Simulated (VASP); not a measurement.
# FePbO3 (Pm-3m) in VASP: a series of runs, part 2 of 2

VASP 6.6.1. Earlier steps stand in the parts before.

**5. Single point, PBEsol+U, collinear spin, ferromagnetic start**

Contents of INCAR:

```
ALGO = Normal ; EDIFF = 1E-6
ENCUT = 520 ; GGA = PS
ISIF = 2 ; ISMEAR = -1
ISPIN = 2 ; LASPH = True
LCHARG = True ; LDAU = True
LDAUJ = 0 0 0 ; LDAUL = 2 -1 -1
LDAUPRINT = 1 ; LDAUTYPE = 2
LDAUU = 8 0 0 ; LELF = True
LMAXMIX = 4 ; LORBIT = 11
LREAL = False ; LVHAR = True
LWAVE = False ; MAGMOM = 3.5 0 0 0 0
NBANDS = 32 ; NELM = 150
PREC = Accurate ; SIGMA = 0.1
```

Contents of KPOINTS:

```
k-points
0
Gamma
  5 5 5
```

Contents of POSCAR:

```
FePbO3
1.0
    3.9475440000      0.0000000000      0.0000000000
    0.0000000000      3.9475440000      0.0000000000
    0.0000000000      0.0000000000      3.9475440000
Fe Pb O
1 1 3
Direct
    0.5000000000      0.5000000000      0.5000000000
    0.0000000000      0.0000000000      0.0000000000
    0.5000000000      0.5000000000      0.0000000000
    0.5000000000      0.0000000000      0.5000000000
    0.0000000000      0.5000000000      0.5000000000
```

Potentials or basis: VASP PAW PBE potentials, release 64 (Fe, Pb_d, O).

Command:

```sh
> cat potpaw_PBE.64/Fe/POTCAR potpaw_PBE.64/Pb_d/POTCAR potpaw_PBE.64/O/POTCAR > POTCAR
> mpirun -np 1 vasp_std > vasp.out
```

OUTCAR:

```text
EDIFF = 1E-6
   ENCUT = 520
   GGA = PS
   ISIF = 2
   ISMEAR = -1
   ISPIN = 2
   LASPH = True
   LORBIT = 11
   LREAL = False
   NELM = 150
   PREC = Accurate

 ion  position               nearest neighbor table
   1  0.500  0.500  0.500-   3 1.97   4 1.97   5 1.97   3 1.97   4 1.97   5 1.97   2 3.42   2 3.42
                             2 3.42   2 3.42   2 3.42   2 3.42   2 3.42   2 3.42
   2  0.000  0.000  0.000-   3 2.79   4 2.79   5 2.79   4 2.79   5 2.79   3 2.79   5 2.79   5 2.79
                             3 2.79   4 2.79   4 2.79   3 2.79   1 3.42   1 3.42   1 3.42   1 3.42
   3  0.500  0.500  0.000-   1 1.97   1 1.97   2 2.79   2 2.79   2 2.79   2 2.79
   4  0.500  0.000  0.500-   1 1.97   1 1.97   2 2.79   2 2.79   2 2.79   2 2.79
   5  0.000  0.500  0.500-   1 1.97   1 1.97   2 2.79   2 2.79   2 2.79   2 2.79

  LATTYP: Found a simple cubic cell.
 ALAT       =     3.9475440000

  Lattice vectors:

 A1 = (   3.9475440000,   0.0000000000,   0.0000000000)
 A2 = (   0.0000000000,   3.9475440000,   0.0000000000)
 A3 = (   0.0000000000,   0.0000000000,   3.9475440000)

Analysis of symmetry for initial positions (statically):
=====================================================================
 Subroutine PRICEL returns:
 Original cell was already a primitive cell.
[... 930 lines left out ...]
  Total       -2.2916097     -2.2916097     -2.2916097     -0.0000000     -0.0000000     -0.0000000
  in kB      -59.6857007    -59.6857007    -59.6857007     -0.0000000     -0.0000000     -0.0000000
  external PRESSURE =     -59.6857007 kB  Pullay stress =       0.0000000 kB

 VOLUME and BASIS-vectors are now :
 -----------------------------------------------------------------------------
  energy-cutoff  :      520.00
  volume of cell :       61.51
      direct lattice vectors                 reciprocal lattice vectors
     3.947544000  0.000000000  0.000000000     0.253322066  0.000000000  0.000000000
     0.000000000  3.947544000  0.000000000     0.000000000  0.253322066  0.000000000
     0.000000000  0.000000000  3.947544000     0.000000000  0.000000000  0.253322066

 POSITION                                       TOTAL-FORCE (eV/Angst)
 -----------------------------------------------------------------------------------
      1.97377      1.97377      1.97377         0.000000      0.000000      0.000000
      0.00000      0.00000      0.00000         0.000000      0.000000      0.000000
      1.97377      1.97377      0.00000         0.000000      0.000000      0.000000
      1.97377      0.00000      1.97377         0.000000      0.000000      0.000000
      0.00000      1.97377      1.97377         0.000000      0.000000      0.000000
 -----------------------------------------------------------------------------------
    total drift:                                0.000000      0.000000     -0.000000

  FREE ENERGIE OF THE ION-ELECTRON SYSTEM (eV)
  ---------------------------------------------------
  free  energy   TOTEN  =       -30.4212257289 eV

  energy  without entropy=      -30.3182117086  energy(sigma->0) =      -30.36971872

 total charge

# of ion       s       p       d       tot
------------------------------------------
    1        0.409   0.634   5.903   6.947
    2        1.472   0.363   9.861  11.695
    3        1.569   3.368   0.000   4.936
    4        1.569   3.368   0.000   4.936
    5        1.569   3.368   0.000   4.936
--------------------------------------------------
tot          6.588  11.100  15.764  33.451

 magnetization (x)

# of ion       s       p       d       tot
------------------------------------------
    1        0.026   0.039   4.538   4.602
    2        0.031  -0.011   0.000   0.020
    3        0.008   0.250   0.000   0.258
    4        0.008   0.250   0.000   0.258
    5        0.008   0.250   0.000   0.258
--------------------------------------------------
tot          0.082   0.777   4.538   5.397
```

stdout:

```text
POSCAR found type information on POSCAR FePbO
 POSCAR found :  3 types and       5 ions
 scaLAPACK will be used
 -----------------------------------------------------------------------------
|                                                                             |
|                                                                             |
|     You enforced a specific xc type in the INCAR file but a different       |
|     I HOPE YOU KNOW WHAT YOU ARE DOING!                                     |
|                                                                             |
 -----------------------------------------------------------------------------

 LDA part: xc-table for (Slater+PW92), standard interpolation
 POSCAR, INCAR and KPOINTS ok, starting setup
 FFT: planning ... GRIDC
 FFT: planning ... GRID_SOFT
 FFT: planning ... GRID
 WAVECAR not read
 entering main loop
```

Wall time 85 s (1 thread of Intel Xeon Platinum 8259CL at 2.50GHz (Skylake/Cascade Lake), shared host); peak memory 0.2 GiB.

What came out:

| Property | Result |
| --- | --- |
| Free energy | -30.4212 eV |
| Pressure | -6.0 GPa |
| Net moment | 5.41 μB per cell |
| Site moments | Fe +4.60; Pb +0.02; O +0.26 μB |
| Valence electrons inside the program's atomic spheres | Fe 6.95; Pb 11.70; O 4.94 |

Levels at points of the mesh, in eV from the Fermi level:
Spin up:
```
           k point  band 21  band 22  band 23  band 24  band 25  band 26
(0.00, 0.00, 0.00)    -0.98    -0.98    -0.98     7.82     7.82     7.82
```
Spin down:
```
           k point  band 13  band 14  band 15  band 16  band 17  band 18  band 19  band 20  band 21  band 22
(0.00, 0.00, 0.00)    -0.74    -0.74    -0.74    -0.52    -0.52    -0.52     3.03     3.03     3.17     3.17
```

Eigenvalues of the final occupation matrices:
```tsv
site	spin	trace	eigenvalues
site 1 d	1	5.25	1.00 1.00 1.00 1.12 1.12
site 1 d	2	0.69	0.07 0.07 0.07 0.24 0.24
```

Caveat: the PAW data sets were made with another functional, which shifts forces and pressure a little; spin-orbit coupling is left out, which moves the levels of the heavy elements; a cell with one magnetic atom can't hold antiferromagnetic order, which such compounds often take. The state reached can hang on the start; a lower one may exist.

**6. Summary**

```tsv
U	gap on the mesh (eV)	pressure (GPa)	moment (μB)
Fe d U = 2.0 eV	none	-10.4	4.11
Fe d U = 4.0 eV	none	-8.3	4.36
Fe d U = 6.0 eV	none	-6.2	4.90
Fe d U = 8.0 eV	none	-6.0	5.41
```

Alike in all rows: task single point; level PBEsol+U; potentials or basis VASP PAW PBE potentials, release 64 (Fe, Pb_d, O); spin collinear, ferromagnetic start; cell as given; k mesh 5 × 5 × 5; cutoff (eV) 520; smearing fermi-dirac 0.1 eV.

Every run on the cell as given and a fine mesh finds a metal.

Caveats: the PAW data sets were made with another functional, which shifts forces and pressure a little; spin-orbit coupling is left out, which moves the levels of the heavy elements; a cell with one magnetic atom can't hold antiferromagnetic order, which such compounds often take.

Total energies depend on the potentials used, so only differences within one code and one set of settings carry meaning.
